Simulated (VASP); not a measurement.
# LiPb (R-3m) in VASP: further runs

The runs below take LiPb through single point, with r2SCAN.

Everything below comes from runs of VASP 6.6.1. Logs are shortened: lines on timing, memory, paths and dates and some standing lists are left out, and cuts for length are marked.

**1. The cell of the first run**

It takes space group R-3m (No. 166, trigonal). Conventional cell: a = 5.372 Å, b = 5.372 Å, c = 5.333 Å, α = 90.00°, β = 90.00°, γ = 120.00°. Within 3.6 Å of Li (site symmetry -3m) lie 8 Pb at 2.67 to 3.23 Å and 6 Li at 3.57 Å. Pb (site symmetry -3m) has 8 Li at 2.67 to 3.23 Å and 6 Pb at 3.57 Å within 3.6 Å.

**2. Single point, r2SCAN**

POSCAR reads:

```
LiPb
1.0
    2.6860417556      1.5507869306      1.7775551208
   -2.6860417556      1.5507869306      1.7775551208
    0.0000000000     -3.1015738613      1.7775551208
Li Pb
1 1
Direct
    0.5000000000      0.5000000000      0.5000000000
    0.0000000000      0.0000000000      0.0000000000
```

INCAR.step1 reads:

```
SYSTEM = LiPb
ALGO = Normal
EDIFF = 1E-4
ENCUT = 520
GGA = PE
ISMEAR = 0
LASPH = .True.
LCHARG = .False.
LREAL = .False.
LWAVE = .True.
NBANDS = 16
NELM = 100
PREC = Accurate
SIGMA = 0.15
```

INCAR.step2 reads:

```
SYSTEM = LiPb
ALGO = Normal
EDIFF = 1E-6
ENCUT = 520
ISIF = 2
ISMEAR = 0
ISTART = 1
LASPH = .True.
LCHARG = .False.
LMIXTAU = .True.
LREAL = .False.
LWAVE = .False.
METAGGA = R2SCAN
NBANDS = 16
NELM = 100
PREC = Accurate
SIGMA = 0.15
```

KPOINTS reads:

```
k-points
0
Gamma
  18 18 18
  0 0 0
```

Potentials or basis: VASP PAW PBE potentials, release 64 (Li_sv, Pb_d).

Launch:

```
$ cat potpaw_PBE.64/Li_sv/POTCAR potpaw_PBE.64/Pb_d/POTCAR > POTCAR
$ cp INCAR.step1 INCAR
$ mpirun -np 1 vasp_std > vasp.out
$ cp INCAR.step2 INCAR
$ mpirun -np 1 vasp_std > vasp.out
```

OUTCAR:

```text
SYSTEM = LiPb
   EDIFF = 1E-6
   ENCUT = 520
   ISIF = 2
   ISMEAR = 0
   ISTART = 1
   LASPH = .True.
   LREAL = .False.
   METAGGA = R2SCAN
   NELM = 100
   PREC = Accurate

 ion  position               nearest neighbor table
   1  0.500  0.500  0.500-   2 2.67   2 2.67   2 3.23   2 3.23   2 3.23   2 3.23   2 3.23   2 3.23

   2  0.000  0.000  0.000-   1 2.67   1 2.67   1 3.23   1 3.23   1 3.23   1 3.23   1 3.23   1 3.23

  LATTYP: Found a trigonal (rhomboedric) cell.
 ALAT       =     3.5748374263
 COS(alpha) =    -0.1291273389

  Lattice vectors:

 A1 = (   2.6860417556,   1.5507869306,   1.7775551208)
 A2 = (  -2.6860417556,   1.5507869306,   1.7775551208)
 A3 = (   0.0000000000,  -3.1015738613,   1.7775551208)

Analysis of symmetry for initial positions (statically):
=====================================================================
 Subroutine PRICEL returns:
 Original cell was already a primitive cell.

 Routine SETGRP: Setting up the symmetry group for a
 trigonal (rhombohedral) supercell.

 Subroutine GETGRP returns: Found 12 space group operations
 (whereof 12 operations were pure point group operations)
 out of a pool of 12 trial point group operations.

The static configuration has the point symmetry D_3d.

Analysis of symmetry for dynamics (positions and initial velocities):
=====================================================================
 Subroutine PRICEL returns:
 Original cell was already a primitive cell.

 Routine SETGRP: Setting up the symmetry group for a
 trigonal (rhombohedral) supercell.

 Subroutine GETGRP returns: Found 12 space group operations
 (whereof 12 operations were pure point group operations)
 out of a pool of 12 trial point group operations.

The dynamic configuration has the point symmetry D_3d.

 Subroutine INISYM returns: Found 12 space group operations
 (whereof 12 operations are pure point group operations),
 and found     1 'primitive' translations

----------------------------------------------------------------------------------------

                                     Primitive cell

  volume of cell :      44.4262

  direct lattice vectors                    reciprocal lattice vectors
     2.686041756  1.550786931  1.777555121     0.186147516  0.107472318  0.187523486
    -2.686041756  1.550786931  1.777555121    -0.186147516  0.107472318  0.187523486
     0.000000000 -3.101573861  1.777555121     0.000000000 -0.214944637  0.187523486

  length of vectors
     3.574837426  3.574837426  3.574837426     0.285247708  0.285247708  0.285247708

  position of ions in fractional coordinates (direct lattice)
     0.500000000  0.500000000  0.500000000
     0.000000000  0.000000000  0.000000000

  ion indices of the primitive-cell ions
   primitive index   ion index
                 1           1
                 2           2

----------------------------------------------------------------------------------------

 KPOINTS: k-points

Automatic generation of k-mesh.
 Grid dimensions read from file:
 generate k-points for:   18   18   18

 Generating k-lattice:

  Cartesian coordinates                     Fractional coordinates (reciprocal lattice)
     0.010341529  0.005970684  0.010417971     0.055555556  0.000000000  0.000000000
    -0.010341529  0.005970684  0.010417971     0.000000000  0.055555556  0.000000000
     0.000000000 -0.011941369  0.010417971     0.000000000  0.000000000  0.055555556

  Length of vectors
     0.015847095  0.015847095  0.015847095

  Shift w.r.t. Gamma in fractional coordinates (k-lattice)
     0.000000000  0.000000000  0.000000000

 Subroutine IBZKPT returns following result:
 ===========================================

 Found    580 irreducible k-points:

 Following reciprocal coordinates:
            Coordinates               Weight
  0.000000  0.000000  0.000000      1.000000
  0.055556  0.000000  0.000000      6.000000
  0.111111  0.000000  0.000000      6.000000
  0.166667  0.000000  0.000000      6.000000
  0.222222  0.000000  0.000000      6.000000
  0.277778  0.000000 -0.000000      6.000000
[... 16 lines left out ...]
 -0.277778  0.055556  0.000000     12.000000
 -0.222222  0.055556 -0.000000     12.000000
 [... further k-points ...]
   k-points           NKPTS =    580   k-points in BZ     NKDIM =    580   number of bands    NBANDS=     16
   number of dos      NEDOS =    301   number of ions     NIONS =      2
   total plane-waves  NPLWV =  21952
   dimension x,y,z NGX =    28 NGY =   28 NGZ =   28
   dimension x,y,z NGXF=    56 NGYF=   56 NGZF=   56
   ions per type =               1   1
   NGX,Y,Z   is equivalent  to a cutoff of  13.02, 13.02, 13.02 a.u.
   NGXF,Y,Z  is equivalent  to a cutoff of  26.04, 26.04, 26.04 a.u.
 SYSTEM =  LiPb
   PREC   = accura    normal or accurate (medium, high low for compatibility)
   ISTART =      1    job   : 0-new  1-cont  2-samecut
   ICHARG =      0    charge: 1-file 2-atom 10-const
   ISPIN  =      1    spin polarized calculation?
   LNONCOLLINEAR =      F non collinear calculations
   LSORBIT =      F    spin-orbit coupling
   LASPH  =      T    aspherical Exc in radial PAW
   ENCUT  =  520.0 eV  38.22 Ry    6.18 a.u.   6.65  6.65  6.65*2*pi/ulx,y,z
   NELM   =    100;   NELMIN=  2; NELMDL=  0     # of ELM steps
   EDIFF  = 0.1E-05   stopping-criterion for ELM
   LREAL  =      F    real-space projection
[... 7 lines left out ...]
   TEBEG  =    0.0;   TEEND  =   0.0 temperature during run
   PSTRESS=    0.0 pullay stress
   NELECT =      17.0000    total number of electrons
   NUPDOWN=      -1.0000    fix difference up-down
   EMIN   =  10.00;   EMAX   =-10.00  energy-range for DOS
   EFERMI =   0.00;   METHOD = LEGACY
   ISMEAR =     0;   SIGMA  =   0.15  broadening in eV -4-tet -1-fermi 0-gaus
   EFERMI_NEDOS =   21; number of points for ismear=-14 and -15
   IALGO  =     38    algorithm
   IMIX   =      4    mixing-type and parameters
     AMIX     =   0.40;   BMIX     =  1.00
     AMIX_MAG =   1.60;   BMIX_MAG =  1.00
  volume/ion in A,a.u.               =      22.21       149.90
  Fermi-wavevector in a.u.,A,eV,Ry     =   1.188533  2.246002 19.219749  1.412612
  Thomas-Fermi vector in A             =   2.324661
   LORBIT       =      0    0 simple, 1 ext, 2 COOP (PROOUT), +10 PAW based schemes
   METAGGA = R2SCAN    functional components
   LHFCALC =     F    Hartree Fock is set to
   AEXX    =    0.0000 exact exchange contribution
   IVDW    =     0    specifies the selected vdW correction
   LEPSILON=     F    determine dielectric tensor
   LRPA    =     F    only Hartree local field effects (RPA)
 non-spin polarized calculation
 Gauss-broadening in eV      SIGMA  =   0.15
  energy-cutoff  :      520.00
  volume of cell :       44.43
 maximum number of plane-waves:      1211
   NGX = 13   NGY = 13   NGZ = 13

 number of electron      17.0000011 magnetization

 Free energy of the ion-electron system (eV)
  ---------------------------------------------------
  ext. energy  EPLUGINS =         0.00000000
  ---------------------------------------------------
  free energy    TOTEN  =       -59.13493874 eV

  energy without entropy =      -59.12776780  energy(sigma->0) =      -59.13135327

 E-fermi :   5.3894     XC(G=0): -10.1474

 val. band max:        5.3843523956   @ k =  -0.4444   0.3889   0.3333
 cond. band min:       5.3939231365   @ k =  -0.2222   0.1667   0.1667
 fundamental gap:      0.0095707410
 Fermi energy:         5.3894439712

 k-point     1 :       0.0000    0.0000    0.0000
  band No.  band energies     occupation
      1     -42.9283      2.00000
      2     -12.0772      2.00000
      3     -12.0772      2.00000
      4     -11.8849      2.00000
      5     -11.8328      2.00000
      6     -11.8328      2.00000
[... 8 lines left out ...]
     15      16.4345      0.00000
     16      19.4044      0.00000

 k-point     2 :       0.0556    0.0000    0.0000
  band No.  band energies     occupation
      1     -42.9283      2.00000
      2     -12.0768      2.00000
      3     -12.0708      2.00000
      4     -11.8864      2.00000
      5     -11.8348      2.00000
      6     -11.8336      2.00000
[... 8 lines left out ...]
     15      16.3571      0.00000
     16      19.1314      0.00000

 k-point     3 :       0.1111    0.0000    0.0000
  band No.  band energies     occupation
      1     -42.9282      2.00000
      2     -12.0759      2.00000
      3     -12.0525      2.00000
      4     -11.8909      2.00000
      5     -11.8403      2.00000
      6     -11.8356      2.00000
[... 8 lines left out ...]
     15      16.0964      0.00000
     16      18.7654      0.00000

 k-point     4 :       0.1667    0.0000    0.0000
  band No.  band energies     occupation
      1     -42.9280      2.00000
      2     -12.0746      2.00000
      3     -12.0250      2.00000
      4     -11.8981      2.00000
      5     -11.8486      2.00000
      6     -11.8378      2.00000
[... 8 lines left out ...]
     15      15.7424      0.00000
     16      18.6262      0.00000

 k-point     5 :       0.2222    0.0000    0.0000
  band No.  band energies     occupation
      1     -42.9278      2.00000
      2     -12.0731      2.00000
      3     -11.9928      2.00000
      4     -11.9064      2.00000
      5     -11.8587      2.00000
      6     -11.8397      2.00000
[... 8 lines left out ...]
     15      17.0040      0.00000
     16      18.7067      0.00000

 k-point     6 :       0.2778    0.0000   -0.0000
  band No.  band energies     occupation
      1     -42.9276      2.00000
      2     -12.0717      2.00000
      3     -11.9640      2.00000
      4     -11.9108      2.00000
      5     -11.8692      2.00000
      6     -11.8409      2.00000
[... 8 lines left out ...]
     15      18.2581      0.00000
     16      18.8832      0.00000
[... 267 lines left out ...]
 k-point    21 :      -0.3889    0.0556   -0.0000
  band No.  band energies     occupation
      1     -42.9272      2.00000
      2     -12.0649      2.00000
      3     -11.9562      2.00000
      4     -11.8890      2.00000
      5     -11.8756      2.00000
      6     -11.8439      2.00000
[... 8 lines left out ...]
     15      17.6836      0.00000
     16      18.7979      0.00000

 k-point    22 :      -0.3333    0.0556    0.0000
  band No.  band energies     occupation
      1     -42.9274      2.00000
      2     -12.0656      2.00000
      3     -11.9519      2.00000
      4     -11.8975      2.00000
      5     -11.8815      2.00000
      6     -11.8436      2.00000
[... 8 lines left out ...]
     15      18.3330      0.00000
     16      18.9699      0.00000

 k-point    23 :      -0.2778    0.0556    0.0000
  band No.  band energies     occupation
      1     -42.9276      2.00000
      2     -12.0667      2.00000
      3     -11.9612      2.00000
      4     -11.9104      2.00000
      5     -11.8720      2.00000
      6     -11.8430      2.00000
[... 8 lines left out ...]
     15      18.2376      0.00000
     16      18.6317      0.00000

 k-point    24 :      -0.2222    0.0556   -0.0000
  band No.  band energies     occupation
      1     -42.9278      2.00000
      2     -12.0682      2.00000
      3     -11.9897      2.00000
      4     -11.9065      2.00000
      5     -11.8614      2.00000
      6     -11.8418      2.00000
[... 8 lines left out ...]
     15      16.7842      0.00000
     16      18.4735      0.00000

 [... further k-points ...]
[... 5 lines left out ...]
  --------------------------------------------------------------------------------------
  -------------------------------------------------------------------------------------
  Total       -0.8358152     -0.8358152      2.5946993      0.0000000     -0.0000000      0.0000000
  in kB      -30.1426648    -30.1426648     93.5746918      0.0000000     -0.0000000      0.0000000
  external PRESSURE =      11.0964541 kB  Pullay stress =       0.0000000 kB

 VOLUME and BASIS-vectors are now :
 -----------------------------------------------------------------------------
  energy-cutoff  :      520.00
  volume of cell :       44.43
      direct lattice vectors                 reciprocal lattice vectors
     2.686041756  1.550786931  1.777555121     0.186147516  0.107472318  0.187523486
    -2.686041756  1.550786931  1.777555121    -0.186147516  0.107472318  0.187523486
     0.000000000 -3.101573861  1.777555121     0.000000000 -0.214944637  0.187523486

 POSITION                                       TOTAL-FORCE (eV/Angst)
 -----------------------------------------------------------------------------------
      0.00000     -0.00000      2.66633        -0.000000      0.000000     -0.000000
      0.00000      0.00000      0.00000         0.000000      0.000000      0.000000
 -----------------------------------------------------------------------------------
    total drift:                               -0.000000     -0.000000     -0.000000

  FREE ENERGIE OF THE ION-ELECTRON SYSTEM (eV)
  ---------------------------------------------------
  free  energy   TOTEN  =       -59.1349387435 eV

  energy  without entropy=      -59.1277678040  energy(sigma->0) =      -59.13135327
```

Run time: 15 min. Hardware: 1 thread of Intel Xeon 6975P-C (Granite Rapids), shared host; peak memory 0.47 GiB.

What came out:

```
Free energy            : -59.1349 eV
Band gap on the k mesh : zero (an odd number of electrons rules out a gap without spin polarisation)
```

Levels at points of the mesh, in eV from the Fermi level:
```tsv
k point	band 5	band 6	band 7	band 8	band 9	band 10	band 11	band 12	band 13	band 14
(0.00, 0.00, 0.00)	-17.22	-17.22	-10.95	1.48	3.34	3.34	6.50	7.12	7.12	11.05
(0.50, 0.00, 0.00)	-17.25	-17.23	-9.35	-4.02	4.14	4.74	5.73	7.52	9.32	9.98
(0.50, 0.50, 0.00)	-17.28	-17.11	-7.64	-3.33	-2.26	3.11	5.62	8.19	9.58	10.09
(0.50, 0.50, 0.50)	-17.11	-17.11	-6.24	-1.07	-1.07	0.22	2.47	2.47	5.01	8.08
```

Caveat: the cutoff is under 1.25 times the usual one of these potentials, so pressure, stress and relaxed cells hold a basis-set (Pulay) error; the PAW data sets were made with another functional, which shifts forces and pressure a little; spin-orbit coupling is left out, which moves the levels of the heavy elements.

**3. Single point, r2SCAN**

POSCAR reads:

```
LiPb
1.0
    2.2846953857      1.3190694959      2.4569254955
   -2.2846953857      1.3190694959      2.4569254955
    0.0000000000     -2.6381389919      2.4569254955
Li Pb
1 1
Direct
    0.5000000000      0.5000000000      0.5000000000
    0.0000000000      0.0000000000      0.0000000000
```

INCAR.step1 reads:

```
PREC = Accurate
ENCUT = 520
ISMEAR = 0
SIGMA = 0.15
LREAL = False
LASPH = True
NELM = 100
NBANDS = 16
GGA = PE
ALGO = Normal
EDIFF = 1E-4
LWAVE = True
LCHARG = False
```

INCAR.step2 reads:

```
PREC = Accurate
ENCUT = 520
EDIFF = 1E-7
ISMEAR = 0
SIGMA = 0.15
LREAL = False
LASPH = True
NELM = 100
ALGO = Normal
ISIF = 2
LWAVE = False
LCHARG = False
METAGGA = R2SCAN
LMIXTAU = True
NBANDS = 16
ISTART = 1
```

KPOINTS reads:

```
regular mesh
0
Gamma
  18 18 18
```

Potentials or basis: VASP PAW PBE potentials, release 64 (Li_sv, Pb_d).

Launch:

```
$ cat potpaw_PBE.64/Li_sv/POTCAR potpaw_PBE.64/Pb_d/POTCAR > POTCAR
$ cp INCAR.step1 INCAR
$ mpirun -np 1 vasp_std > vasp.out
$ cp INCAR.step2 INCAR
$ mpirun -np 1 vasp_std > vasp.out
```

OUTCAR:

```text
PREC = Accurate
   ENCUT = 520
   EDIFF = 1E-7
   ISMEAR = 0
   LREAL = False
   LASPH = True
   NELM = 100
   ISIF = 2
   METAGGA = R2SCAN
   ISTART = 1

 ion  position               nearest neighbor table
   1  0.500  0.500  0.500-   2 2.91   2 2.91   2 2.91   2 2.91   2 2.91   2 2.91
   2  0.000  0.000  0.000-   1 2.91   1 2.91   1 2.91   1 2.91   1 2.91   1 2.91

  LATTYP: Found a trigonal (rhomboedric) cell.
 ALAT       =     3.6050326255
 COS(alpha) =     0.1967176845

  Lattice vectors:

 A1 = (   2.2846953857,   1.3190694959,   2.4569254955)
[... 627 lines left out ...]
      5     -11.9171      2.00000
      6     -11.8963      2.00000
[... 8 lines left out ...]
     15      16.8589      0.00000
     16      18.2573      0.00000

 [... further k-points ...]
[... 5 lines left out ...]
  --------------------------------------------------------------------------------------
  -------------------------------------------------------------------------------------
  Total        0.7724794      0.7724794     -1.0357426     -0.0000000      0.0000000      0.0000000
  in kB       27.8585338     27.8585338    -37.3528020     -0.0000000      0.0000000      0.0000000
  external PRESSURE =       6.1214219 kB  Pullay stress =       0.0000000 kB

 VOLUME and BASIS-vectors are now :
 -----------------------------------------------------------------------------
  energy-cutoff  :      520.00
  volume of cell :       44.43
      direct lattice vectors                 reciprocal lattice vectors
     2.284695386  1.319069496  2.456925496     0.218847555  0.126351695  0.135670916
    -2.284695386  1.319069496  2.456925496    -0.218847555  0.126351695  0.135670916
     0.000000000 -2.638138992  2.456925496     0.000000000 -0.252703390  0.135670916

 POSITION                                       TOTAL-FORCE (eV/Angst)
 -----------------------------------------------------------------------------------
      0.00000     -0.00000      3.68539         0.000000     -0.000000      0.000000
      0.00000      0.00000      0.00000        -0.000000      0.000000     -0.000000
 -----------------------------------------------------------------------------------
    total drift:                                0.000000      0.000000      0.000000

  FREE ENERGIE OF THE ION-ELECTRON SYSTEM (eV)
  ---------------------------------------------------
  free  energy   TOTEN  =       -59.1485584769 eV

  energy  without entropy=      -59.1400473217  energy(sigma->0) =      -59.14430290
```

Run time: 14 min. Hardware: 1 thread of Intel Xeon 6975P-C (Granite Rapids), shared host; peak memory 0.48 GiB.

What came out:

- Free energy: -59.1486 eV
- Band gap on the k mesh: zero (an odd number of electrons rules out a gap without spin polarisation)

Caveat: the cutoff is under 1.25 times the usual one of these potentials, so pressure, stress and relaxed cells hold a basis-set (Pulay) error; the PAW data sets were made with another functional, which shifts forces and pressure a little; spin-orbit coupling is left out, which moves the levels of the heavy elements.
